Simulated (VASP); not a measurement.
# LiGa (Fd-3m) in VASP: further runs

One crystal, LiGa, is run at these levels: PBEsol; tasks: single point.

Program: VASP 6.6.1. These are calculated values, not measurements. Logs are shortened: lines on timing, memory, paths and dates and some standing lists are left out, and cuts for length are marked.

### Step 1. Starting point

The structure is cubic, space group Fd-3m (No. 227). The conventional cell has a = 6.210 Å, b = 6.210 Å, c = 6.210 Å, α = 90.00°, β = 90.00°, γ = 90.00°. Li (site symmetry -43m) has 4 Li at 2.69 Å and 4 Ga at 2.69 Å as nearest neighbours. Ga (site symmetry -43m) has 4 Li at 2.69 Å and 4 Ga at 2.69 Å as nearest neighbours.

### Step 2. Single point, PBEsol

The input, INCAR:

```
SYSTEM = LiGa
PREC = Accurate
ENCUT = 520
EDIFF = 1E-6
ISMEAR = 0
SIGMA = 0.3
LREAL = .False.
LASPH = .True.
NELM = 80
ALGO = Normal
ISIF = 2
LWAVE = .False.
LCHARG = .False.
GGA = PS
NBANDS = 24
```

The input, KPOINTS:

```
Automatic mesh
0
Gamma
  7 7 7
  0 0 0
```

The input, POSCAR:

```
LiGa
1.0
    0.0000000000      3.1049277476      3.1049277476
    3.1049277476      0.0000000000      3.1049277476
    3.1049277476      3.1049277476      0.0000000000
Li Ga
2 2
Direct
    0.5000000000      0.5000000000      0.5000000000
    0.7500000000      0.7500000000      0.7500000000
    0.0000000000      0.0000000000      0.0000000000
    0.2500000000      0.2500000000      0.2500000000
```

Potentials or basis: VASP PAW PBE potentials, release 64 (Li_sv, Ga_d).

The run is started by

```bash
$ cat potpaw_PBE.64/Li_sv/POTCAR potpaw_PBE.64/Ga_d/POTCAR > POTCAR
$ mpirun -np 1 vasp_std > vasp.out
```

OUTCAR:

```text
SYSTEM = LiGa
   PREC = Accurate
   ENCUT = 520
   EDIFF = 1E-6
   ISMEAR = 0
   LREAL = .False.
   LASPH = .True.
   NELM = 80
   ISIF = 2
   GGA = PS

 ion  position               nearest neighbor table
   1  0.500  0.500  0.500-   4 2.69   4 2.69   4 2.69   4 2.69
   2  0.750  0.750  0.750-   3 2.69   3 2.69   3 2.69   3 2.69
   3  0.000  0.000  0.000-   2 2.69   2 2.69   2 2.69   2 2.69   4 2.69   4 2.69   4 2.69   4 2.69

   4  0.250  0.250  0.250-   3 2.69   3 2.69   3 2.69   1 2.69   3 2.69   1 2.69   1 2.69   1 2.69

  LATTYP: Found a face centered cubic cell.
 ALAT       =     6.2098554952

  Lattice vectors:

 A1 = (   0.0000000000,   3.1049277476,   3.1049277476)
 A2 = (   3.1049277476,   0.0000000000,   3.1049277476)
 A3 = (   3.1049277476,   3.1049277476,   0.0000000000)

Analysis of symmetry for initial positions (statically):
=====================================================================
 Subroutine PRICEL returns:
 Original cell was already a primitive cell.

 Routine SETGRP: Setting up the symmetry group for a
 face centered cubic supercell.

 Subroutine GETGRP returns: Found 48 space group operations
 (whereof 24 operations were pure point group operations)
 out of a pool of 48 trial point group operations.

The static configuration has the point symmetry T_d .
 The point group associated with its full space group is O_h .

Analysis of symmetry for dynamics (positions and initial velocities):
=====================================================================
 Subroutine PRICEL returns:
 Original cell was already a primitive cell.

 Routine SETGRP: Setting up the symmetry group for a
 face centered cubic supercell.

 Subroutine GETGRP returns: Found 48 space group operations
 (whereof 24 operations were pure point group operations)
 out of a pool of 48 trial point group operations.

The dynamic configuration has the point symmetry T_d .
 The point group associated with its full space group is O_h .

 Subroutine INISYM returns: Found 48 space group operations
 (whereof 24 operations are pure point group operations),
 and found     1 'primitive' translations

----------------------------------------------------------------------------------------

                                     Primitive cell

  volume of cell :      59.8666

  direct lattice vectors                    reciprocal lattice vectors
     0.000000000  3.104927748  3.104927748    -0.161034343  0.161034343  0.161034343
     3.104927748  0.000000000  3.104927748     0.161034343 -0.161034343  0.161034343
     3.104927748  3.104927748  0.000000000     0.161034343  0.161034343 -0.161034343

  length of vectors
     4.391030931  4.391030931  4.391030931     0.278919664  0.278919664  0.278919664

  position of ions in fractional coordinates (direct lattice)
     0.500000000  0.500000000  0.500000000
     0.750000000  0.750000000  0.750000000
     0.000000000  0.000000000  0.000000000
     0.250000000  0.250000000  0.250000000

  ion indices of the primitive-cell ions
   primitive index   ion index
                 1           1
                 2           2
                 3           3
                 4           4

----------------------------------------------------------------------------------------

 KPOINTS: Automatic mesh

Automatic generation of k-mesh.
 Grid dimensions read from file:
 generate k-points for:    7    7    7

 Generating k-lattice:

  Cartesian coordinates                     Fractional coordinates (reciprocal lattice)
    -0.023004906  0.023004906  0.023004906     0.142857143  0.000000000  0.000000000
     0.023004906 -0.023004906  0.023004906     0.000000000  0.142857143  0.000000000
     0.023004906  0.023004906 -0.023004906     0.000000000  0.000000000  0.142857143

  Length of vectors
     0.039845666  0.039845666  0.039845666

  Shift w.r.t. Gamma in fractional coordinates (k-lattice)
     0.000000000  0.000000000  0.000000000

 Subroutine IBZKPT returns following result:
 ===========================================

 Found     20 irreducible k-points:

 Following reciprocal coordinates:
            Coordinates               Weight
  0.000000  0.000000  0.000000      1.000000
  0.142857  0.000000  0.000000      8.000000
  0.285714  0.000000  0.000000      8.000000
  0.428571  0.000000  0.000000      8.000000
  0.142857  0.142857  0.000000      6.000000
  0.285714  0.142857  0.000000     24.000000
[... 12 lines left out ...]
 -0.428571  0.428571  0.142857     24.000000
 -0.285714  0.428571  0.142857     24.000000
   k-points           NKPTS =     20   k-points in BZ     NKDIM =     20   number of bands    NBANDS=     24
   number of dos      NEDOS =    301   number of ions     NIONS =      4
   total plane-waves  NPLWV =  46656
   dimension x,y,z NGX =    36 NGY =   36 NGZ =   36
   dimension x,y,z NGXF=    72 NGYF=   72 NGZF=   72
   ions per type =               2   2
   NGX,Y,Z   is equivalent  to a cutoff of  13.63, 13.63, 13.63 a.u.
   NGXF,Y,Z  is equivalent  to a cutoff of  27.26, 27.26, 27.26 a.u.
 SYSTEM =  LiGa
   PREC   = accura    normal or accurate (medium, high low for compatibility)
   ISTART =      0    job   : 0-new  1-cont  2-samecut
   ICHARG =      2    charge: 1-file 2-atom 10-const
   ISPIN  =      1    spin polarized calculation?
   LNONCOLLINEAR =      F non collinear calculations
   LSORBIT =      F    spin-orbit coupling
   LASPH  =      T    aspherical Exc in radial PAW
   ENCUT  =  520.0 eV  38.22 Ry    6.18 a.u.   8.16  8.16  8.16*2*pi/ulx,y,z
   NELM   =     80;   NELMIN=  2; NELMDL= -5     # of ELM steps
   EDIFF  = 0.1E-05   stopping-criterion for ELM
   LREAL  =      F    real-space projection
   EDIFFG = 0.1E-04   stopping-criterion for IOM
   NSW    =      0    number of steps for IOM
   IBRION =     -1    ionic relax: 0-MD 1-quasi-New 2-CG
   NFREE  =      0    steps in history (QN), initial steepest desc. (CG)
   ISIF   =      2    stress and relaxation
   ISYM   =      2    0-nonsym 1-usesym 2-fastsym
   POTIM  = 0.5000    time-step for ionic-motion
   TEBEG  =    0.0;   TEEND  =   0.0 temperature during run
   PSTRESS=    0.0 pullay stress
   NELECT =      32.0000    total number of electrons
   NUPDOWN=      -1.0000    fix difference up-down
   EMIN   =  10.00;   EMAX   =-10.00  energy-range for DOS
   EFERMI =   0.00;   METHOD = LEGACY
   ISMEAR =     0;   SIGMA  =   0.30  broadening in eV -4-tet -1-fermi 0-gaus
   EFERMI_NEDOS =   21; number of points for ismear=-14 and -15
   IALGO  =     38    algorithm
   IMIX   =      4    mixing-type and parameters
     AMIX     =   0.40;   BMIX     =  1.00
     AMIX_MAG =   1.60;   BMIX_MAG =  1.00
  volume/ion in A,a.u.               =      14.97       101.00
  Fermi-wavevector in a.u.,A,eV,Ry     =   1.328607  2.510704 24.016971  1.765198
  Thomas-Fermi vector in A             =   2.457832
   LORBIT       =      0    0 simple, 1 ext, 2 COOP (PROOUT), +10 PAW based schemes
   GGA     = PS    functional components
   LHFCALC =     F    Hartree Fock is set to
   AEXX    =    0.0000 exact exchange contribution
   IVDW    =     0    specifies the selected vdW correction
   LEPSILON=     F    determine dielectric tensor
   LRPA    =     F    only Hartree local field effects (RPA)
 non-spin polarized calculation
 Gauss-broadening in eV      SIGMA  =   0.30
  energy-cutoff  :      520.00
  volume of cell :       59.87
 maximum number of plane-waves:      1639
 NGX is ok and might be reduce to    36
   NGX = 17   NGY = 17   NGZ = 17

 number of electron      31.9999996 magnetization

 Free energy of the ion-electron system (eV)
  ---------------------------------------------------
  ext. energy  EPLUGINS =         0.00000000
  ---------------------------------------------------
  free energy    TOTEN  =       -11.98961600 eV

  energy without entropy =      -11.95011435  energy(sigma->0) =      -11.96986518

 E-fermi :   5.1758     XC(G=0): -10.1624

 val. band max:        5.0570149354   @ k =   0.1429   0.0000   0.0000
 cond. band min:       5.1865918682   @ k =   0.4286   0.0000   0.0000
 fundamental gap:      0.1295769328
 Fermi energy:         5.1757780751

 k-point     1 :       0.0000    0.0000    0.0000
  band No.  band energies     occupation
      1     -41.3867      2.00000
      2     -41.3345      2.00000
      3     -10.2644      2.00000
      4     -10.2644      2.00000
      5     -10.2644      2.00000
      6     -10.2414      2.00000
[... 16 lines left out ...]
     23       9.4689      0.00000
     24      10.4721      0.00000

 k-point     2 :       0.1429    0.0000    0.0000
  band No.  band energies     occupation
      1     -41.3846      2.00000
      2     -41.3361      2.00000
      3     -10.2781      2.00000
      4     -10.2781      2.00000
      5     -10.2614      2.00000
      6     -10.2224      2.00000
[... 16 lines left out ...]
     23       9.7421      0.00000
     24      11.2194      0.00000

 k-point     3 :       0.2857    0.0000    0.0000
  band No.  band energies     occupation
      1     -41.3796      2.00000
      2     -41.3411      2.00000
      3     -10.2871      2.00000
      4     -10.2871      2.00000
      5     -10.2558      2.00000
      6     -10.2047      2.00000
[... 16 lines left out ...]
     23      10.8786      0.00000
     24      13.8727      0.00000

 k-point     4 :       0.4286    0.0000    0.0000
  band No.  band energies     occupation
      1     -41.3743      2.00000
      2     -41.3463      2.00000
      3     -10.2872      2.00000
      4     -10.2872      2.00000
      5     -10.2522      2.00000
      6     -10.2017      2.00000
[... 16 lines left out ...]
     23      12.6805      0.00000
     24      14.6856      0.00000

 k-point     5 :       0.1429    0.1429    0.0000
  band No.  band energies     occupation
      1     -41.3841      2.00000
      2     -41.3367      2.00000
      3     -10.2841      2.00000
      4     -10.2703      2.00000
      5     -10.2703      2.00000
      6     -10.2276      2.00000
[... 16 lines left out ...]
     23      10.1057      0.00000
     24      11.2097      0.00000

 k-point     6 :       0.2857    0.1429    0.0000
  band No.  band energies     occupation
      1     -41.3798      2.00000
      2     -41.3409      2.00000
      3     -10.2961      2.00000
      4     -10.2788      2.00000
      5     -10.2638      2.00000
      6     -10.2092      2.00000
[... 16 lines left out ...]
     23      10.9001      0.00000
     24      13.0335      0.00000
[... 271 lines left out ...]
 k-point    17 :       0.4286    0.2857    0.1429
  band No.  band energies     occupation
      1     -41.3750      2.00000
      2     -41.3456      2.00000
      3     -10.3026      2.00000
      4     -10.2947      2.00000
      5     -10.2450      2.00000
      6     -10.1927      2.00000
[... 16 lines left out ...]
     23      13.7661      0.00000
     24      14.4766      0.00000

 k-point    18 :      -0.4286    0.2857    0.1429
  band No.  band energies     occupation
      1     -41.3694      2.00000
      2     -41.3510      2.00000
      3     -10.3115      2.00000
      4     -10.3019      2.00000
      5     -10.2236      2.00000
      6     -10.1744      2.00000
[... 16 lines left out ...]
     23      12.8918      0.00000
     24      15.0282      0.00000

 k-point    19 :      -0.4286    0.4286    0.1429
  band No.  band energies     occupation
      1     -41.3654      2.00000
      2     -41.3550      2.00000
      3     -10.3071      2.00000
      4     -10.3058      2.00000
      5     -10.2238      2.00000
      6     -10.1783      2.00000
[... 16 lines left out ...]
     23      14.0332      0.00000
     24      14.3663      0.00000

 k-point    20 :      -0.2857    0.4286    0.1429
  band No.  band energies     occupation
      1     -41.3638      2.00000
      2     -41.3566      2.00000
      3     -10.3169      2.00000
      4     -10.3074      2.00000
      5     -10.2070      2.00000
      6     -10.1564      2.00000
[... 16 lines left out ...]
     23      13.3808      0.00000
     24      15.0281      0.00000

------------------------ aborting loop because EDIFF is reached ----------------------------------------

  FORCE on cell =-STRESS in cart. coord.  units (eV):
  Direction    XX          YY          ZZ          XY          YZ          ZX
  --------------------------------------------------------------------------------------
  -------------------------------------------------------------------------------------
  Total       -0.4423888     -0.4423888     -0.4423888     -0.0000000      0.0000000     -0.0000000
  in kB      -11.8394144    -11.8394144    -11.8394144     -0.0000000      0.0000000     -0.0000000
  external PRESSURE =     -11.8394144 kB  Pullay stress =       0.0000000 kB

 VOLUME and BASIS-vectors are now :
 -----------------------------------------------------------------------------
  energy-cutoff  :      520.00
  volume of cell :       59.87
      direct lattice vectors                 reciprocal lattice vectors
     0.000000000  3.104927748  3.104927748    -0.161034343  0.161034343  0.161034343
     3.104927748  0.000000000  3.104927748     0.161034343 -0.161034343  0.161034343
     3.104927748  3.104927748  0.000000000     0.161034343  0.161034343 -0.161034343

 POSITION                                       TOTAL-FORCE (eV/Angst)
 -----------------------------------------------------------------------------------
      3.10493      3.10493      3.10493         0.000000      0.000000     -0.000000
      4.65739      4.65739      4.65739        -0.000000      0.000000     -0.000000
      0.00000      0.00000      0.00000        -0.000000     -0.000000     -0.000000
      1.55246      1.55246      1.55246         0.000000      0.000000      0.000000
 -----------------------------------------------------------------------------------
    total drift:                                0.000000      0.000000      0.000000

  FREE ENERGIE OF THE ION-ELECTRON SYSTEM (eV)
  ---------------------------------------------------
  free  energy   TOTEN  =       -11.9896160045 eV

  energy  without entropy=      -11.9501143484  energy(sigma->0) =      -11.96986518
```

Run time: 29 s. Hardware: 1 thread of Intel Xeon 6975P-C, shared host; peak memory 0.2 GiB.

Results:

| Quantity | Value |
| --- | --- |
| Free energy | -11.9896 eV |
| Band gap on the k mesh | none (metal or under the smearing width) |

Caveat: the cutoff is under 1.25 times the usual one of these potentials, so pressure, stress and relaxed cells hold a basis-set (Pulay) error; the PAW data sets were made with another functional, which shifts forces and pressure a little.

(Continued in part 2 of 2.)
